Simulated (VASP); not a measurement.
LuZn:

```xyz
2
Lattice="3.4910 0.0000 0.0000 0.0000 3.4910 0.0000 0.0000 0.0000 3.4910" Properties=species:S:1:pos:R:3 pbc="T T T"
Lu    0.0000    0.0000    0.0000
Zn    1.7455    1.7455    1.7455
```

Base run:

| Property | Result |
| --- | --- |
| Program | VASP 6.6.1 |
| Functional | BLYP |
| Potentials or basis | VASP PAW PBE potentials, release 64 (Lu, Zn) |
| Cutoff | 520 eV |
| k mesh | 6 × 6 × 6 |
| Occupations | methfessel-paxton, width 0.05 eV |
| Spin | no spin polarisation |

Its results: band gap on the k mesh none (metal or under the smearing width); pressure 2.6 GPa.

Q: The run is repeated on the same cell with these changes: functional from BLYP to LDA; further incar settings from ALGO = Fast; EDIFF = 1e-06; NBANDS = 26 to ALGO = Normal; EDIFF = 1e-07; NBANDS = 26. What comes out?

A: Band gap on the k mesh none (metal or under the smearing width); pressure -6.2 GPa.

Caveats: the PAW data sets were made with another functional, which shifts forces and pressure a little.

Wall-clock times with 2 atoms in the input: LDA single point, 21 s; BLYP single point, 50 s. They ran on one MPI rank of Intel Xeon Platinum 8559C (Emerald Rapids). Launch command: `mpirun -np 1 vasp_std > vasp.out`. This isn't a like-for-like benchmark. The hosts were shared with other jobs, which can slow a run.
